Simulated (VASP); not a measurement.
# LaAs (Fm-3m) in VASP: settings compared

The runs below take LaAs through single point, with PBEsol, PBEsol+U.

All numbers are computed with VASP 6.6.1; they aren't measurements. Logs are shortened: lines on timing, memory, paths and dates and some standing lists are left out, and cuts for length are marked.

## 1. The cell of the first run

The structure is cubic, space group Fm-3m (No. 225). The conventional cell has a = 6.198 Å, b = 6.198 Å, c = 6.198 Å, α = 90.00°, β = 90.00°, γ = 90.00°. La (site symmetry m-3m) has 6 As at 3.10 Å within 4.1 Å. As (site symmetry m-3m) has 6 La at 3.10 Å within 4.1 Å.

## 2. Single point, PBEsol

INCAR reads:

```
SYSTEM = LaAs
PREC     = Accurate       ! precision mode
ENCUT    = 520            ! plane-wave cutoff, eV
EDIFF    = 1E-6           ! SCF threshold, eV
ISMEAR   = -1             ! smearing method
SIGMA    = 0.05           ! smearing width, eV
LREAL    = .False.        ! projectors in reciprocal space
LASPH    = .True.         ! aspherical terms in the spheres
NELM     = 80             ! most SCF steps
ALGO     = Normal         ! electronic algorithm
ISIF     = 2              ! what is computed and relaxed
LWAVE    = .False.        ! write WAVECAR
LCHARG   = .False.        ! write CHGCAR
GGA      = PS             ! functional
NBANDS   = 15             ! bands
```

KPOINTS reads:

```
Automatic mesh
0
Gamma
  10 10 10
  0 0 0
```

POSCAR reads:

```
LaAs
1.0
    0.0000000000      3.0990845977      3.0990845977
    3.0990845977      0.0000000000      3.0990845977
    3.0990845977      3.0990845977      0.0000000000
La As
1 1
Direct
    0.0000000000      0.0000000000      0.0000000000
    0.5000000000      0.5000000000      0.5000000000
```

Potentials or basis: VASP PAW PBE potentials, release 64 (La, As).

On the command line:

```console
cat potpaw_PBE.64/La/POTCAR potpaw_PBE.64/As/POTCAR > POTCAR
mpirun -np 1 vasp_std > vasp.out
```

OUTCAR:

```text
SYSTEM = LaAs
   PREC = Accurate
   ENCUT = 520
   EDIFF = 1E-6
   ISMEAR = -1
   LREAL = .False.
   LASPH = .True.
   NELM = 80
   ISIF = 2
   GGA = PS

 ion  position               nearest neighbor table
   1  0.000  0.000  0.000-   2 3.10   2 3.10   2 3.10   2 3.10   2 3.10   2 3.10
   2  0.500  0.500  0.500-   1 3.10   1 3.10   1 3.10   1 3.10   1 3.10   1 3.10

  LATTYP: Found a face centered cubic cell.
 ALAT       =     6.1981691954

  Lattice vectors:

 A1 = (   0.0000000000,   3.0990845977,   3.0990845977)
 A2 = (   3.0990845977,   0.0000000000,   3.0990845977)
 A3 = (   3.0990845977,   3.0990845977,   0.0000000000)

Analysis of symmetry for initial positions (statically):
=====================================================================
 Subroutine PRICEL returns:
 Original cell was already a primitive cell.

 Routine SETGRP: Setting up the symmetry group for a
 face centered cubic supercell.

 Subroutine GETGRP returns: Found 48 space group operations
 (whereof 48 operations were pure point group operations)
 out of a pool of 48 trial point group operations.

The static configuration has the point symmetry O_h .

Analysis of symmetry for dynamics (positions and initial velocities):
=====================================================================
 Subroutine PRICEL returns:
 Original cell was already a primitive cell.

 Routine SETGRP: Setting up the symmetry group for a
 face centered cubic supercell.

 Subroutine GETGRP returns: Found 48 space group operations
 (whereof 48 operations were pure point group operations)
 out of a pool of 48 trial point group operations.

The dynamic configuration has the point symmetry O_h .

 Subroutine INISYM returns: Found 48 space group operations
 (whereof 48 operations are pure point group operations),
 and found     1 'primitive' translations

----------------------------------------------------------------------------------------

                                     Primitive cell

  volume of cell :      59.5292

  direct lattice vectors                    reciprocal lattice vectors
     0.000000000  3.099084598  3.099084598    -0.161337964  0.161337964  0.161337964
     3.099084598  0.000000000  3.099084598     0.161337964 -0.161337964  0.161337964
     3.099084598  3.099084598  0.000000000     0.161337964  0.161337964 -0.161337964

  length of vectors
     4.382767469  4.382767469  4.382767469     0.279445551  0.279445551  0.279445551

  position of ions in fractional coordinates (direct lattice)
     0.000000000  0.000000000  0.000000000
     0.500000000  0.500000000  0.500000000
[... 83 lines left out ...]
   ISIF   =      2    stress and relaxation
   ISYM   =      2    0-nonsym 1-usesym 2-fastsym
   POTIM  = 0.5000    time-step for ionic-motion
   TEBEG  =    0.0;   TEEND  =   0.0 temperature during run
   PSTRESS=    0.0 pullay stress
   NELECT =      16.0000    total number of electrons
   NUPDOWN=      -1.0000    fix difference up-down
   EMIN   =  10.00;   EMAX   =-10.00  energy-range for DOS
   EFERMI =   0.00;   METHOD = LEGACY
   ISMEAR =    -1;   SIGMA  =   0.05  broadening in eV -4-tet -1-fermi 0-gaus
   EFERMI_NEDOS =   21; number of points for ismear=-14 and -15
   IALGO  =     38    algorithm
   IMIX   =      4    mixing-type and parameters
     AMIX     =   0.40;   BMIX     =  1.00
     AMIX_MAG =   1.60;   BMIX_MAG =  1.00
  volume/ion in A,a.u.               =      29.76       200.86
  Fermi-wavevector in a.u.,A,eV,Ry     =   1.056505  1.996504 15.186850  1.116202
  Thomas-Fermi vector in A             =   2.191743
   LORBIT       =      0    0 simple, 1 ext, 2 COOP (PROOUT), +10 PAW based schemes
   GGA     = PS    functional components
   LHFCALC =     F    Hartree Fock is set to
   AEXX    =    0.0000 exact exchange contribution
   IVDW    =     0    specifies the selected vdW correction
   LEPSILON=     F    determine dielectric tensor
   LRPA    =     F    only Hartree local field effects (RPA)
 non-spin polarized calculation
  energy-cutoff  :      520.00
  volume of cell :       59.53
 maximum number of plane-waves:      1639
 NGX is ok and might be reduce to    36
   NGX = 17   NGY = 17   NGZ = 17

 number of electron      16.0000000 magnetization

 Free energy of the ion-electron system (eV)
  ---------------------------------------------------
  ext. energy  EPLUGINS =         0.00000000
  ---------------------------------------------------
  free energy    TOTEN  =       -13.51261437 eV

  energy without entropy =      -13.51091898  energy(sigma->0) =      -13.51176668

 E-fermi :   5.6694     XC(G=0):  -9.6811

 val. band max:        5.6358329362   @ k =   0.4000   0.4000   0.0000
 cond. band min:       5.7895915474   @ k =   0.0000   0.0000   0.0000
 fundamental gap:      0.1537586112
 Fermi energy:         5.6693926313

 k-point     1 :       0.0000    0.0000    0.0000
  band No.  band energies     occupation
      1     -26.4256      2.00000
      2      -9.9811      2.00000
      3      -9.9811      2.00000
      4      -9.9811      2.00000
      5      -4.1535      2.00000
      6       5.7896      0.16574
      7       5.7896      0.16574
      8       5.7896      0.16574
      9       7.2824      0.00000
     10       7.2824      0.00000
     11       7.2824      0.00000
     12       8.0540      0.00000
     13       8.1538      0.00000
     14       8.1538      0.00000
[... 401 lines left out ...]
      2     -10.3311      2.00000
      3     -10.1109      2.00000
      4     -10.0963      2.00000
      5      -3.5854      2.00000
      6       3.7654      2.00000
      7       4.9692      2.00000
      8       5.2126      1.99978
      9       6.1643      0.00010
     10       8.2797      0.00000
     11       8.3083      0.00000
     12       8.3536      0.00000
     13       8.3570      0.00000
     14       8.4684      0.00000
     15       8.6816      0.00000

 [... further k-points ...]
[... 5 lines left out ...]
  --------------------------------------------------------------------------------------
  -------------------------------------------------------------------------------------
  Total       -1.0364634     -1.0364634     -1.0364634      0.0000000     -0.0000000     -0.0000000
  in kB      -27.8955075    -27.8955075    -27.8955075      0.0000000     -0.0000000     -0.0000000
  external PRESSURE =     -27.8955075 kB  Pullay stress =       0.0000000 kB

 VOLUME and BASIS-vectors are now :
 -----------------------------------------------------------------------------
  energy-cutoff  :      520.00
  volume of cell :       59.53
      direct lattice vectors                 reciprocal lattice vectors
     0.000000000  3.099084598  3.099084598    -0.161337964  0.161337964  0.161337964
     3.099084598  0.000000000  3.099084598     0.161337964 -0.161337964  0.161337964
     3.099084598  3.099084598  0.000000000     0.161337964  0.161337964 -0.161337964

 POSITION                                       TOTAL-FORCE (eV/Angst)
 -----------------------------------------------------------------------------------
      0.00000      0.00000      0.00000         0.000000      0.000000      0.000000
      3.09908      3.09908      3.09908        -0.000000     -0.000000     -0.000000
 -----------------------------------------------------------------------------------
    total drift:                                0.000000      0.000000      0.000000

  FREE ENERGIE OF THE ION-ELECTRON SYSTEM (eV)
  ---------------------------------------------------
  free  energy   TOTEN  =       -13.5126143745 eV

  energy  without entropy=      -13.5109189799  energy(sigma->0) =      -13.51176668
```

OSZICAR:

```text
N       E                     dE             d eps       ncg     rms          rms(c)
DAV:   1     0.127663937625E+03    0.12766E+03   -0.56392E+03  1418   0.132E+03
DAV:   2    -0.481176687624E+00   -0.12815E+03   -0.11781E+03  1798   0.193E+02
DAV:   3    -0.131653230111E+02   -0.12684E+02   -0.12266E+02  2120   0.978E+01
DAV:   4    -0.137225740101E+02   -0.55725E+00   -0.55580E+00  2531   0.159E+01
DAV:   5    -0.137472781657E+02   -0.24704E-01   -0.24701E-01  1816   0.277E+00    0.316E+00
DAV:   6    -0.135289257427E+02    0.21835E+00   -0.69845E-01  2416   0.351E+00    0.187E+00
DAV:   7    -0.135111778160E+02    0.17748E-01   -0.70226E-02  2366   0.144E+00    0.826E-01
DAV:   8    -0.135114249747E+02   -0.24716E-03   -0.19242E-02  2159   0.141E+00    0.183E-01
DAV:   9    -0.135122828087E+02   -0.85783E-03   -0.51201E-03  2614   0.607E-01    0.110E-01
DAV:  10    -0.135125195910E+02   -0.23678E-03   -0.87416E-04  2215   0.227E-01    0.502E-02
DAV:  11    -0.135125842280E+02   -0.64637E-04   -0.70057E-04  2636   0.204E-01    0.315E-02
DAV:  12    -0.135125949487E+02   -0.10721E-04   -0.35794E-05  1796   0.328E-02    0.291E-02
DAV:  13    -0.135126017299E+02   -0.67812E-05   -0.86159E-05  2390   0.729E-02    0.162E-02
DAV:  14    -0.135126144328E+02   -0.12703E-04   -0.73997E-05  2041   0.607E-02    0.110E-02
DAV:  15    -0.135126143745E+02    0.58318E-07   -0.66027E-06  1904   0.214E-02
   1 F= -.13512614E+02 E0= -.13511767E+02  d E =-.169539E-02
```

stdout:

```text
POSCAR found type information on POSCAR LaAs
 POSCAR found :  2 types and       2 ions
 scaLAPACK will be used
 -----------------------------------------------------------------------------
|                                                                             |
|                                                                             |
|     You enforced a specific xc type in the INCAR file but a different       |
|     I HOPE YOU KNOW WHAT YOU ARE DOING!                                     |
|                                                                             |
 -----------------------------------------------------------------------------

 LDA part: xc-table for (Slater+PW92), standard interpolation
 POSCAR, INCAR and KPOINTS ok, starting setup
 FFT: planning ... GRIDC
 FFT: planning ... GRID_SOFT
 FFT: planning ... GRID
 WAVECAR not read
 entering main loop
```

Wall time 51 s (1 thread of Intel Xeon Platinum 8375C at 2.90GHz (Ice Lake), shared host); peak memory 0.24 GiB.

Results:

| Quantity | Value |
| --- | --- |
| Free energy | -13.5126 eV |
| Pressure | -2.8 GPa |
| Band gap on the k mesh | zero (bands 8 and 9 overlap by 0.26 eV) |

Levels at points of the mesh, in eV from the Fermi level:
```tsv
k point	band 6	band 7	band 8	band 9	band 10	band 11
(0.00, 0.00, 0.00)	0.12	0.12	0.12	1.61	1.61	1.61
(0.50, 0.00, 0.00)	-3.14	-1.67	-1.67	2.25	2.53	2.53
(0.50, 0.50, 0.00)	-1.17	-0.20	-0.20	-0.14	2.63	2.66
```

Caveat: the PAW data sets were made with another functional, which shifts forces and pressure a little; spin-orbit coupling is left out, which moves the levels of the heavy elements.

## 3. Single point, PBEsol

INCAR reads:

```
PREC     = Accurate       # precision mode
ENCUT    = 520            # plane-wave cutoff, eV
EDIFF    = 1E-6           # SCF threshold, eV
ISMEAR   = -1             # smearing method
SIGMA    = 0.05           # smearing width, eV
LREAL    = False          # projectors in reciprocal space
LASPH    = True           # aspherical terms in the spheres
NELM     = 60             # most SCF steps
ALGO     = Normal         # electronic algorithm
ISIF     = 2              # what is computed and relaxed
LWAVE    = False          # write WAVECAR
LCHARG   = False          # write CHGCAR
GGA      = PS             # functional
NBANDS   = 15             # bands
```

KPOINTS reads:

```
Automatic mesh
0
Gamma
  10 10 10
```

POSCAR is that of step 2.

Potentials or basis: VASP PAW PBE potentials, release 64 (La, As).

On the command line:

```console
cat potpaw_PBE.64/La/POTCAR potpaw_PBE.64/As/POTCAR > POTCAR
mpirun -np 1 vasp_std > vasp.out
```

Run time: 50 s. Hardware: 1 thread of Intel Xeon Platinum 8375C at 2.90GHz (Ice Lake), shared host; peak memory 0.24 GiB.

It converged, with:

```yaml
Free_energy: -13.5126 eV
Pressure: -2.8 GPa
Band_gap_on_the_k_mesh: zero (bands 8 and 9 overlap by 0.26 eV)
```

Levels at points of the mesh, in eV from the Fermi level:
| k point | band 4 | band 5 | band 6 | band 7 | band 8 | band 9 | band 10 | band 11 | band 12 | band 13 |
| --- | --- | --- | --- | --- | --- | --- | --- | --- | --- | --- |
| (0.00, 0.00, 0.00) | -15.65 | -9.82 | 0.12 | 0.12 | 0.12 | 1.61 | 1.61 | 1.61 | 2.38 | 2.48 |
| (0.50, 0.00, 0.00) | -15.68 | -8.57 | -3.14 | -1.67 | -1.67 | 2.25 | 2.53 | 2.53 | 2.77 | 2.77 |
| (0.50, 0.50, 0.00) | -15.80 | -9.45 | -1.17 | -0.20 | -0.20 | -0.14 | 2.63 | 2.66 | 2.73 | 2.73 |

Caveat: the PAW data sets were made with another functional, which shifts forces and pressure a little; spin-orbit coupling is left out, which moves the levels of the heavy elements.

(Part 1 of 2 ends here.)
